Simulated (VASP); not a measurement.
# SrTl (Pm-3m) in VASP: a series of runs

SrTl is run at these levels: PBEsol; tasks: single point.

Program: VASP 6.6.1. These are calculated values, not measurements. Logs are shortened: lines on timing, memory, paths and dates and some standing lists are left out, and cuts for length are marked.

**1. The cell of the first run**

Symmetry: Pm-3m, No. 221, cubic system. The conventional cell has a = 4.032 Å, b = 4.032 Å, c = 4.032 Å, α = 90.00°, β = 90.00°, γ = 90.00°. Sr (site symmetry m-3m) has 8 Tl at 3.49 Å and 6 Sr at 4.03 Å within 4.6 Å. Within 4.6 Å of Tl (site symmetry m-3m) lie 8 Sr at 3.49 Å and 6 Tl at 4.03 Å.

**2. Single point, PBEsol**

Input file INCAR:

```
SYSTEM = SrTl
PREC = Accurate
ENCUT = 500
EDIFF = 1E-6
ISMEAR = 0
SIGMA = 0.02
LREAL = .FALSE.
LASPH = .TRUE.
NELM = 120
ALGO = Normal
ISIF = 2
LWAVE = .FALSE.
LCHARG = .FALSE.
GGA = PS
NBANDS = 18
GGA_COMPAT = .FALSE.
```

Input file KPOINTS:

```
Automatic mesh
0
G
  2 2 2
  0 0 0
```

Input file POSCAR:

```
SrTl
1.0
    4.0320000000      0.0000000000      0.0000000000
    0.0000000000      4.0320000000      0.0000000000
    0.0000000000      0.0000000000      4.0320000000
Sr Tl
1 1
Direct
    0.0000000000      0.0000000000      0.0000000000
    0.5000000000      0.5000000000      0.5000000000
```

Potentials or basis: VASP PAW PBE potentials, release 64 (Sr_sv, Tl_d).

Run with:

```sh
cat potpaw_PBE.64/Sr_sv/POTCAR potpaw_PBE.64/Tl_d/POTCAR > POTCAR
mpirun -np 1 vasp_std > vasp.out
```

OUTCAR:

```text
SYSTEM = SrTl
   PREC = Accurate
   ENCUT = 500
   EDIFF = 1E-6
   ISMEAR = 0
   LREAL = .FALSE.
   LASPH = .TRUE.
   NELM = 120
   ISIF = 2
   GGA = PS

 ion  position               nearest neighbor table
   1  0.000  0.000  0.000-   2 3.49   2 3.49   2 3.49   2 3.49   2 3.49   2 3.49   2 3.49   2 3.49

   2  0.500  0.500  0.500-   1 3.49   1 3.49   1 3.49   1 3.49   1 3.49   1 3.49   1 3.49   1 3.49

  LATTYP: Found a simple cubic cell.
 ALAT       =     4.0320000000

  Lattice vectors:

 A1 = (   4.0320000000,   0.0000000000,   0.0000000000)
 A2 = (   0.0000000000,   4.0320000000,   0.0000000000)
 A3 = (   0.0000000000,   0.0000000000,   4.0320000000)

Analysis of symmetry for initial positions (statically):
=====================================================================
 Subroutine PRICEL returns:
 Original cell was already a primitive cell.

 Routine SETGRP: Setting up the symmetry group for a
 simple cubic supercell.

 Subroutine GETGRP returns: Found 48 space group operations
 (whereof 48 operations were pure point group operations)
 out of a pool of 48 trial point group operations.

The static configuration has the point symmetry O_h .

Analysis of symmetry for dynamics (positions and initial velocities):
=====================================================================
 Subroutine PRICEL returns:
 Original cell was already a primitive cell.

 Routine SETGRP: Setting up the symmetry group for a
 simple cubic supercell.

 Subroutine GETGRP returns: Found 48 space group operations
 (whereof 48 operations were pure point group operations)
 out of a pool of 48 trial point group operations.

The dynamic configuration has the point symmetry O_h .

 Subroutine INISYM returns: Found 48 space group operations
 (whereof 48 operations are pure point group operations),
 and found     1 'primitive' translations

----------------------------------------------------------------------------------------

                                     Primitive cell

  volume of cell :      65.5483

  direct lattice vectors                    reciprocal lattice vectors
     4.032000000  0.000000000  0.000000000     0.248015873  0.000000000  0.000000000
     0.000000000  4.032000000  0.000000000     0.000000000  0.248015873  0.000000000
     0.000000000  0.000000000  4.032000000     0.000000000  0.000000000  0.248015873

  length of vectors
     4.032000000  4.032000000  4.032000000     0.248015873  0.248015873  0.248015873

  position of ions in fractional coordinates (direct lattice)
     0.000000000  0.000000000  0.000000000
     0.500000000  0.500000000  0.500000000

  ion indices of the primitive-cell ions
   primitive index   ion index
                 1           1
                 2           2

----------------------------------------------------------------------------------------

 KPOINTS: Automatic mesh

Automatic generation of k-mesh.
 Grid dimensions read from file:
 generate k-points for:    2    2    2

 Generating k-lattice:

  Cartesian coordinates                     Fractional coordinates (reciprocal lattice)
     0.124007937  0.000000000  0.000000000     0.500000000  0.000000000  0.000000000
     0.000000000  0.124007937  0.000000000     0.000000000  0.500000000  0.000000000
     0.000000000  0.000000000  0.124007937     0.000000000  0.000000000  0.500000000

  Length of vectors
     0.124007937  0.124007937  0.124007937

  Shift w.r.t. Gamma in fractional coordinates (k-lattice)
     0.000000000  0.000000000  0.000000000

 Subroutine IBZKPT returns following result:
 ===========================================

 Found      4 irreducible k-points:

 Following reciprocal coordinates:
            Coordinates               Weight
  0.000000  0.000000  0.000000      1.000000
  0.500000  0.000000  0.000000      3.000000
  0.500000  0.500000  0.000000      3.000000
  0.500000  0.500000  0.500000      1.000000
   k-points           NKPTS =      4   k-points in BZ     NKDIM =      4   number of bands    NBANDS=     18
   number of dos      NEDOS =    301   number of ions     NIONS =      2
   total plane-waves  NPLWV =  27000
   dimension x,y,z NGX =    30 NGY =   30 NGZ =   30
   dimension x,y,z NGXF=    60 NGYF=   60 NGZF=   60
   ions per type =               1   1
   NGX,Y,Z   is equivalent  to a cutoff of  12.37, 12.37, 12.37 a.u.
   NGXF,Y,Z  is equivalent  to a cutoff of  24.74, 24.74, 24.74 a.u.
 SYSTEM =  SrTl
   PREC   = accura    normal or accurate (medium, high low for compatibility)
   ISTART =      0    job   : 0-new  1-cont  2-samecut
   ICHARG =      2    charge: 1-file 2-atom 10-const
   ISPIN  =      1    spin polarized calculation?
   LNONCOLLINEAR =      F non collinear calculations
   LSORBIT =      F    spin-orbit coupling
   LASPH  =      T    aspherical Exc in radial PAW
   ENCUT  =  500.0 eV  36.75 Ry    6.06 a.u.   7.35  7.35  7.35*2*pi/ulx,y,z
   NELM   =    120;   NELMIN=  2; NELMDL= -5     # of ELM steps
   EDIFF  = 0.1E-05   stopping-criterion for ELM
   LREAL  =      F    real-space projection
   EDIFFG = 0.1E-04   stopping-criterion for IOM
   NSW    =      0    number of steps for IOM
   IBRION =     -1    ionic relax: 0-MD 1-quasi-New 2-CG
   NFREE  =      0    steps in history (QN), initial steepest desc. (CG)
   ISIF   =      2    stress and relaxation
   ISYM   =      2    0-nonsym 1-usesym 2-fastsym
   POTIM  = 0.5000    time-step for ionic-motion
   TEBEG  =    0.0;   TEEND  =   0.0 temperature during run
   PSTRESS=    0.0 pullay stress
   NELECT =      23.0000    total number of electrons
   NUPDOWN=      -1.0000    fix difference up-down
   EMIN   =  10.00;   EMAX   =-10.00  energy-range for DOS
   EFERMI =   0.00;   METHOD = LEGACY
   ISMEAR =     0;   SIGMA  =   0.02  broadening in eV -4-tet -1-fermi 0-gaus
   EFERMI_NEDOS =   21; number of points for ismear=-14 and -15
   IALGO  =     38    algorithm
   IMIX   =      4    mixing-type and parameters
     AMIX     =   0.40;   BMIX     =  1.00
     AMIX_MAG =   1.60;   BMIX_MAG =  1.00
  volume/ion in A,a.u.               =      32.77       221.17
  Fermi-wavevector in a.u.,A,eV,Ry     =   1.154685  2.182039 18.140618  1.333298
  Thomas-Fermi vector in A             =   2.291320
   LORBIT       =      0    0 simple, 1 ext, 2 COOP (PROOUT), +10 PAW based schemes
   GGA     = PS    functional components
   LHFCALC =     F    Hartree Fock is set to
   AEXX    =    0.0000 exact exchange contribution
   IVDW    =     0    specifies the selected vdW correction
   LEPSILON=     F    determine dielectric tensor
   LRPA    =     F    only Hartree local field effects (RPA)
 non-spin polarized calculation
 Gauss-broadening in eV      SIGMA  =   0.02
  energy-cutoff  :      500.00
  volume of cell :       65.55
 maximum number of plane-waves:      1743
 NGX is ok and might be reduce to    30
   NGX = 15   NGY = 15   NGZ = 15

 number of electron      23.0000007 magnetization

 Free energy of the ion-electron system (eV)
  ---------------------------------------------------
  ext. energy  EPLUGINS =         0.00000000
  ---------------------------------------------------
  free energy    TOTEN  =        -6.31946822 eV

  energy without entropy =       -6.31946822  energy(sigma->0) =       -6.31946822

 E-fermi :   3.6771     XC(G=0):  -9.4451

 val. band max:        3.5393232362   @ k =   0.5000   0.5000   0.0000
 cond. band min:       5.2085398543   @ k =   0.5000   0.5000   0.0000
 fundamental gap:      1.6692166180
 Fermi energy:         3.6770524894

 k-point     1 :       0.0000    0.0000    0.0000
  band No.  band energies     occupation
      1     -31.6591      2.00000
      2     -13.6137      2.00000
      3     -13.6137      2.00000
      4     -13.6137      2.00000
      5      -6.9479      2.00000
      6      -6.9479      2.00000
[... 10 lines left out ...]
     17       9.2629      0.00000
     18       9.2629      0.00000

 k-point     2 :       0.5000    0.0000    0.0000
  band No.  band energies     occupation
      1     -31.6480      2.00000
      2     -13.8389      2.00000
      3     -13.6001      2.00000
      4     -13.6001      2.00000
      5      -6.9297      2.00000
      6      -6.8600      2.00000
[... 10 lines left out ...]
     17      10.6104      0.00000
     18      11.2463      0.00000

 k-point     3 :       0.5000    0.5000    0.0000
  band No.  band energies     occupation
      1     -31.6375      2.00000
      2     -13.7924      2.00000
      3     -13.7924      2.00000
      4     -13.5749      2.00000
      5      -6.9618      2.00000
      6      -6.8905      2.00000
[... 10 lines left out ...]
     17       9.1930      0.00000
     18      10.4304      0.00000

 k-point     4 :       0.5000    0.5000    0.5000
  band No.  band energies     occupation
      1     -31.6269      2.00000
      2     -13.7756      2.00000
      3     -13.7756      2.00000
      4     -13.7756      2.00000
      5      -6.8958      2.00000
      6      -6.8958      2.00000
[... 10 lines left out ...]
     17      10.5706      0.00000
     18      10.5708      0.00000

------------------------ aborting loop because EDIFF is reached ----------------------------------------

  FORCE on cell =-STRESS in cart. coord.  units (eV):
  Direction    XX          YY          ZZ          XY          YZ          ZX
  --------------------------------------------------------------------------------------
  -------------------------------------------------------------------------------------
  Total       -0.6552841     -0.6552841     -0.6552841     -0.0000000      0.0000000     -0.0000000
  in kB      -16.0169076    -16.0169076    -16.0169076     -0.0000000      0.0000000     -0.0000000
  external PRESSURE =     -16.0169076 kB  Pullay stress =       0.0000000 kB

 VOLUME and BASIS-vectors are now :
 -----------------------------------------------------------------------------
  energy-cutoff  :      500.00
  volume of cell :       65.55
      direct lattice vectors                 reciprocal lattice vectors
     4.032000000  0.000000000  0.000000000     0.248015873  0.000000000  0.000000000
     0.000000000  4.032000000  0.000000000     0.000000000  0.248015873  0.000000000
     0.000000000  0.000000000  4.032000000     0.000000000  0.000000000  0.248015873

 POSITION                                       TOTAL-FORCE (eV/Angst)
 -----------------------------------------------------------------------------------
      0.00000      0.00000      0.00000         0.000000      0.000000      0.000000
      2.01600      2.01600      2.01600         0.000000      0.000000      0.000000
 -----------------------------------------------------------------------------------
    total drift:                                0.000000      0.000000      0.000000

  FREE ENERGIE OF THE ION-ELECTRON SYSTEM (eV)
  ---------------------------------------------------
  free  energy   TOTEN  =        -6.3194682174 eV

  energy  without entropy=       -6.3194682174  energy(sigma->0) =       -6.31946822
```

Run time: 5.2 s. Hardware: 1 thread of Intel Xeon Platinum 8375C at 2.90GHz (Ice Lake), shared host; peak memory 0.16 GiB.

Results:

```
Free energy            : -6.3195 eV
Pressure               : -1.6 GPa
Band gap on the k mesh : zero (an odd number of electrons rules out a gap without spin polarisation)
```

Caveat: the k points lie up to 0.78 Å⁻¹ apart, too coarse for converged energies and pressures of a metal; the PAW data sets were made with another functional, which shifts forces and pressure a little; spin-orbit coupling is left out, which moves the levels of the heavy elements.

(Part 1 of 2 ends here.)
